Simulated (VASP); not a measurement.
# HfRu (Pm-3m) in VASP: relaxation of cell and atoms with r2SCAN

Aim: the relaxation of cell and atoms of HfRu with r2SCAN.

Program: VASP 6.6.1. These are calculated values, not measurements. Logs are shortened: lines on timing, memory, paths and dates and some standing lists are left out, and cuts for length are marked.

### 1 The cell of the first run

Symmetry: Pm-3m, No. 221, cubic system. The conventional cell has a = 3.233 Å, b = 3.233 Å, c = 3.233 Å, α = 90.00°, β = 90.00°, γ = 90.00°. Within 3.7 Å of Hf (site symmetry m-3m) lie 8 Ru at 2.80 Å and 6 Hf at 3.23 Å. Within 3.7 Å of Ru (site symmetry m-3m) lie 8 Hf at 2.80 Å and 6 Ru at 3.23 Å.

### 2 Relaxation of cell and atoms, r2SCAN

POSCAR

```
HfRu
1.0
    3.2330000000      0.0000000000      0.0000000000
    0.0000000000      3.2330000000      0.0000000000
    0.0000000000      0.0000000000      3.2330000000
Hf Ru
1 1
Direct
    0.0000000000      0.0000000000      0.0000000000
    0.5000000000      0.5000000000      0.5000000000
```

INCAR.step1

```
SYSTEM = HfRu
ALGO     = Normal         ! electronic algorithm
EDIFF    = 1E-4           ! SCF threshold, eV
ENCUT    = 600            ! plane-wave cutoff, eV
GGA      = PE             ! functional
ISMEAR   = 0              ! smearing method
LASPH    = .True.         ! aspherical terms in the spheres
LCHARG   = .False.        ! write CHGCAR
LREAL    = .False.        ! projectors in reciprocal space
LWAVE    = .True.         ! write WAVECAR
NELM     = 100            ! most SCF steps
PREC     = Accurate       ! precision mode
SIGMA    = 0.1            ! smearing width, eV
```

INCAR.step2

```
SYSTEM = HfRu
ALGO     = Normal         ! electronic algorithm
EDIFF    = 1E-6           ! SCF threshold, eV
EDIFFG   = -0.005         ! ionic threshold
ENCUT    = 600            ! plane-wave cutoff, eV
IBRION   = 2              ! ionic algorithm
ISIF     = 3              ! what is computed and relaxed
ISMEAR   = 0              ! smearing method
ISTART   = 1            
LASPH    = .True.         ! aspherical terms in the spheres
LCHARG   = .False.        ! write CHGCAR
LMIXTAU  = .True.       
LREAL    = .False.        ! projectors in reciprocal space
LWAVE    = .False.        ! write WAVECAR
METAGGA  = R2SCAN         ! meta-GGA
NELM     = 100            ! most SCF steps
NSW      = 100            ! ionic steps
PREC     = Accurate       ! precision mode
SIGMA    = 0.1            ! smearing width, eV
```

KPOINTS

```
k-points
0
Gamma
  14 14 14
  0 0 0
```

Potentials or basis: VASP PAW PBE potentials, release 64 (Hf_pv, Ru_pv).

Started as:

```
> cat potpaw_PBE.64/Hf_pv/POTCAR potpaw_PBE.64/Ru_pv/POTCAR > POTCAR
> cp INCAR.step1 INCAR
> mpirun -np 1 vasp_std > vasp.out
> cp INCAR.step2 INCAR
> mpirun -np 1 vasp_std > vasp.out
```

OUTCAR:

```text
SYSTEM = HfRu
   EDIFF = 1E-6
   EDIFFG = -0.005
   ENCUT = 600
   IBRION = 2
   ISIF = 3
   ISMEAR = 0
   ISTART = 1
   LASPH = .True.
   LREAL = .False.
   METAGGA = R2SCAN
   NELM = 100
   NSW = 100
   PREC = Accurate

 ion  position               nearest neighbor table
   1  0.000  0.000  0.000-   2 2.80   2 2.80   2 2.80   2 2.80   2 2.80   2 2.80   2 2.80   2 2.80

   2  0.500  0.500  0.500-   1 2.80   1 2.80   1 2.80   1 2.80   1 2.80   1 2.80   1 2.80   1 2.80

  LATTYP: Found a simple cubic cell.
 ALAT       =     3.2330000000

  Lattice vectors:

 A1 = (   3.2330000000,   0.0000000000,   0.0000000000)
 A2 = (   0.0000000000,   3.2330000000,   0.0000000000)
 A3 = (   0.0000000000,   0.0000000000,   3.2330000000)

Analysis of symmetry for initial positions (statically):
=====================================================================
 Subroutine PRICEL returns:
 Original cell was already a primitive cell.

 Routine SETGRP: Setting up the symmetry group for a
 simple cubic supercell.

 Subroutine GETGRP returns: Found 48 space group operations
 (whereof 48 operations were pure point group operations)
 out of a pool of 48 trial point group operations.

The static configuration has the point symmetry O_h .

Analysis of symmetry for dynamics (positions and initial velocities):
=====================================================================
 Subroutine PRICEL returns:
 Original cell was already a primitive cell.

 Routine SETGRP: Setting up the symmetry group for a
 simple cubic supercell.

 Subroutine GETGRP returns: Found 48 space group operations
 (whereof 48 operations were pure point group operations)
 out of a pool of 48 trial point group operations.

The dynamic configuration has the point symmetry O_h .

 Subroutine INISYM returns: Found 48 space group operations
 (whereof 48 operations are pure point group operations),
 and found     1 'primitive' translations

----------------------------------------------------------------------------------------

                                     Primitive cell

  volume of cell :      33.7923

  direct lattice vectors                    reciprocal lattice vectors
     3.233000000  0.000000000  0.000000000     0.309310238  0.000000000  0.000000000
     0.000000000  3.233000000  0.000000000     0.000000000  0.309310238  0.000000000
     0.000000000  0.000000000  3.233000000     0.000000000  0.000000000  0.309310238

  length of vectors
[... 95 lines left out ...]
   EMIN   =  10.00;   EMAX   =-10.00  energy-range for DOS
   EFERMI =   0.00;   METHOD = LEGACY
   ISMEAR =     0;   SIGMA  =   0.10  broadening in eV -4-tet -1-fermi 0-gaus
   EFERMI_NEDOS =   21; number of points for ismear=-14 and -15
   IALGO  =     38    algorithm
   IMIX   =      4    mixing-type and parameters
     AMIX     =   0.40;   BMIX     =  1.00
     AMIX_MAG =   1.60;   BMIX_MAG =  1.00
  volume/ion in A,a.u.               =      16.90       114.02
  Fermi-wavevector in a.u.,A,eV,Ry     =   1.460628  2.760186 29.027123  2.133433
  Thomas-Fermi vector in A             =   2.577055
   LORBIT       =      0    0 simple, 1 ext, 2 COOP (PROOUT), +10 PAW based schemes
   METAGGA = R2SCAN    functional components
   LHFCALC =     F    Hartree Fock is set to
   AEXX    =    0.0000 exact exchange contribution
   IVDW    =     0    specifies the selected vdW correction
   LEPSILON=     F    determine dielectric tensor
   LRPA    =     F    only Hartree local field effects (RPA)
 conjugate gradient relaxation of ions
 non-spin polarized calculation
 Gauss-broadening in eV      SIGMA  =   0.10
  energy-cutoff  :      600.00
  volume of cell :       33.79
 maximum number of plane-waves:      1145
 NGX is ok and might be reduce to    28
   NGX = 13   NGY = 13   NGZ = 13

--------------------------------------- Ionic step        1  -------------------------------------------

 number of electron      24.0000002 magnetization

 Free energy of the ion-electron system (eV)
  ---------------------------------------------------
  ext. energy  EPLUGINS =         0.00000000
  ---------------------------------------------------
  free energy    TOTEN  =       -72.38192689 eV

  energy without entropy =      -72.38046248  energy(sigma->0) =      -72.38119468

------------------------ aborting loop because EDIFF is reached ----------------------------------------

  FORCE on cell =-STRESS in cart. coord.  units (eV):
  Direction    XX          YY          ZZ          XY          YZ          ZX
  --------------------------------------------------------------------------------------
  -------------------------------------------------------------------------------------
  Total       -0.3054645     -0.3054645     -0.3054645     -0.0000000      0.0000000     -0.0000000
  in kB      -14.4828537    -14.4828537    -14.4828537     -0.0000000      0.0000000     -0.0000000
  external PRESSURE =     -14.4828537 kB  Pullay stress =       0.0000000 kB
[... 95 lines left out ...]
--------------------------------------- Ionic step        4  -------------------------------------------

 number of electron      24.0000004 magnetization

 Free energy of the ion-electron system (eV)
  ---------------------------------------------------
  ext. energy  EPLUGINS =         0.00000000
  ---------------------------------------------------
  free energy    TOTEN  =       -72.38290570 eV

  energy without entropy =      -72.38133560  energy(sigma->0) =      -72.38212065

 E-fermi :   8.6233     XC(G=0): -13.8338

 val. band max:        8.6004843006   @ k =   0.5000   0.3571   0.0000
 cond. band min:       8.6814082642   @ k =   0.5000   0.1429   0.0000
 fundamental gap:      0.0809239636
 Fermi energy:         8.6233222338

 k-point     1 :       0.0000    0.0000    0.0000
  band No.  band energies     occupation
      1     -35.4711      2.00000
      2     -35.4711      2.00000
      3     -35.4711      2.00000
      4     -23.1064      2.00000
      5     -23.1064      2.00000
      6     -23.1064      2.00000
[... 433 lines left out ...]
      3     -35.4557      2.00000
      4     -23.4181      2.00000
      5     -23.2352      2.00000
      6     -23.0850      2.00000
[... 8 lines left out ...]
     15      11.1103      0.00000
     16      11.7331      0.00000

 [... further k-points ...]

------------------------ aborting loop because EDIFF is reached ----------------------------------------

  FORCE on cell =-STRESS in cart. coord.  units (eV):
  Direction    XX          YY          ZZ          XY          YZ          ZX
  --------------------------------------------------------------------------------------
  -------------------------------------------------------------------------------------
  Total        0.0008444      0.0008444      0.0008444      0.0000000      0.0000000      0.0000000
  in kB        0.0403121      0.0403121      0.0403121      0.0000000      0.0000000      0.0000000
  external PRESSURE =       0.0403121 kB  Pullay stress =       0.0000000 kB
[... 17 lines left out ...]
  FREE ENERGIE OF THE ION-ELECTRON SYSTEM (eV)
  ---------------------------------------------------
  free  energy   TOTEN  =       -72.3829057020 eV

  energy  without entropy=      -72.3813356008  energy(sigma->0) =      -72.38212065

 reached required accuracy - stopping structural energy minimisation
```

OUTCAR.step1:

```text
SYSTEM = HfRu
   EDIFF = 1E-4
   ENCUT = 600
   GGA = PE
   ISMEAR = 0
   LASPH = .True.
   LREAL = .False.
[... 678 lines left out ...]
      0.00000      0.00000      0.00000         0.000000      0.000000      0.000000
      1.61650      1.61650      1.61650         0.000000      0.000000      0.000000
 -----------------------------------------------------------------------------------
    total drift:                                0.000000      0.000000      0.000000

  FREE ENERGIE OF THE ION-ELECTRON SYSTEM (eV)
  ---------------------------------------------------
  free  energy   TOTEN  =       -20.7465618311 eV

  energy  without entropy=      -20.7437118976  energy(sigma->0) =      -20.74513686
```

OSZICAR.step1:

```text
N       E                     dE             d eps       ncg     rms          rms(c)
DAV:   1     0.171048980710E+03    0.17105E+03   -0.15851E+04  3840   0.170E+03
DAV:   2    -0.183001639377E+02   -0.18935E+03   -0.18742E+03  4648   0.424E+02
DAV:   3    -0.215912735939E+02   -0.32911E+01   -0.32806E+01  4640   0.526E+01
DAV:   4    -0.216147303181E+02   -0.23457E-01   -0.23452E-01  4920   0.468E+00
DAV:   5    -0.216150300788E+02   -0.29976E-03   -0.29975E-03  4752   0.414E-01    0.626E+01
DAV:   6    -0.209712879067E+02    0.64374E+00   -0.18558E+00  3968   0.117E+01    0.329E+01
DAV:   7    -0.211985224326E+02   -0.22723E+00   -0.57102E+00  4640   0.109E+01    0.195E+01
DAV:   8    -0.207521163710E+02    0.44641E+00   -0.33335E+00  4624   0.104E+01    0.279E+00
DAV:   9    -0.207466131279E+02    0.55032E-02   -0.74522E-02  4200   0.241E+00    0.170E+00
DAV:  10    -0.207465618311E+02    0.51297E-04   -0.95145E-04  4960   0.228E-01
   1 F= -.20746562E+02 E0= -.20745137E+02  d E =-.284993E-02
```

Run time: 10 min. Hardware: 1 thread of AMD EPYC 7R13 (Zen 3), shared host; peak memory 0.21 GiB.

Results:

- Free energy: -72.3829 eV
- Relaxed volume: 16.78 Å³/atom
- Relaxed cell: a = 3.226 Å, b = 3.226 Å, c = 3.226 Å, α = 90.00°, β = 90.00°, γ = 90.00°
- Space group after relaxing (to 0.1 Å): Pm-3m (No. 221)
- Energy gained by relaxing: 0.5 meV/atom
- Ionic steps: 4
- Pressure after relaxing: 0.0 GPa
- Band gap on the k mesh: zero (bands 12 and 13 overlap by 1.74 eV)

Step by step:
| step | energy change (eV) | largest force (eV/Å) | pressure (GPa) | volume (Å³) |
| --- | --- | --- | --- | --- |
| 1 | 0.0000 | 0.0000 | -1.45 | 33.79 |
| 2 | 0.0044 | 0.0000 | 3.38 | 33.05 |
| 3 | -0.0010 | 0.0000 | -0.06 | 33.57 |
| 4 | -0.0010 | 0.0000 | 0.00 | 33.56 |

Final structure:
```
Hf Ru
1.0
     3.22558    0.00000    0.00000
     0.00000    3.22558    0.00000
     0.00000    0.00000    3.22558
Hf Ru
1 1
Direct
  0.00000 0.00000 0.00000
  0.50000 0.50000 0.50000
```

Caveat: the PAW data sets were made with another functional, which shifts forces and pressure a little; spin-orbit coupling is left out, which moves the levels of the heavy elements.

The gap in the log of VASP goes by the Fermi energy; the results here count the filled bands.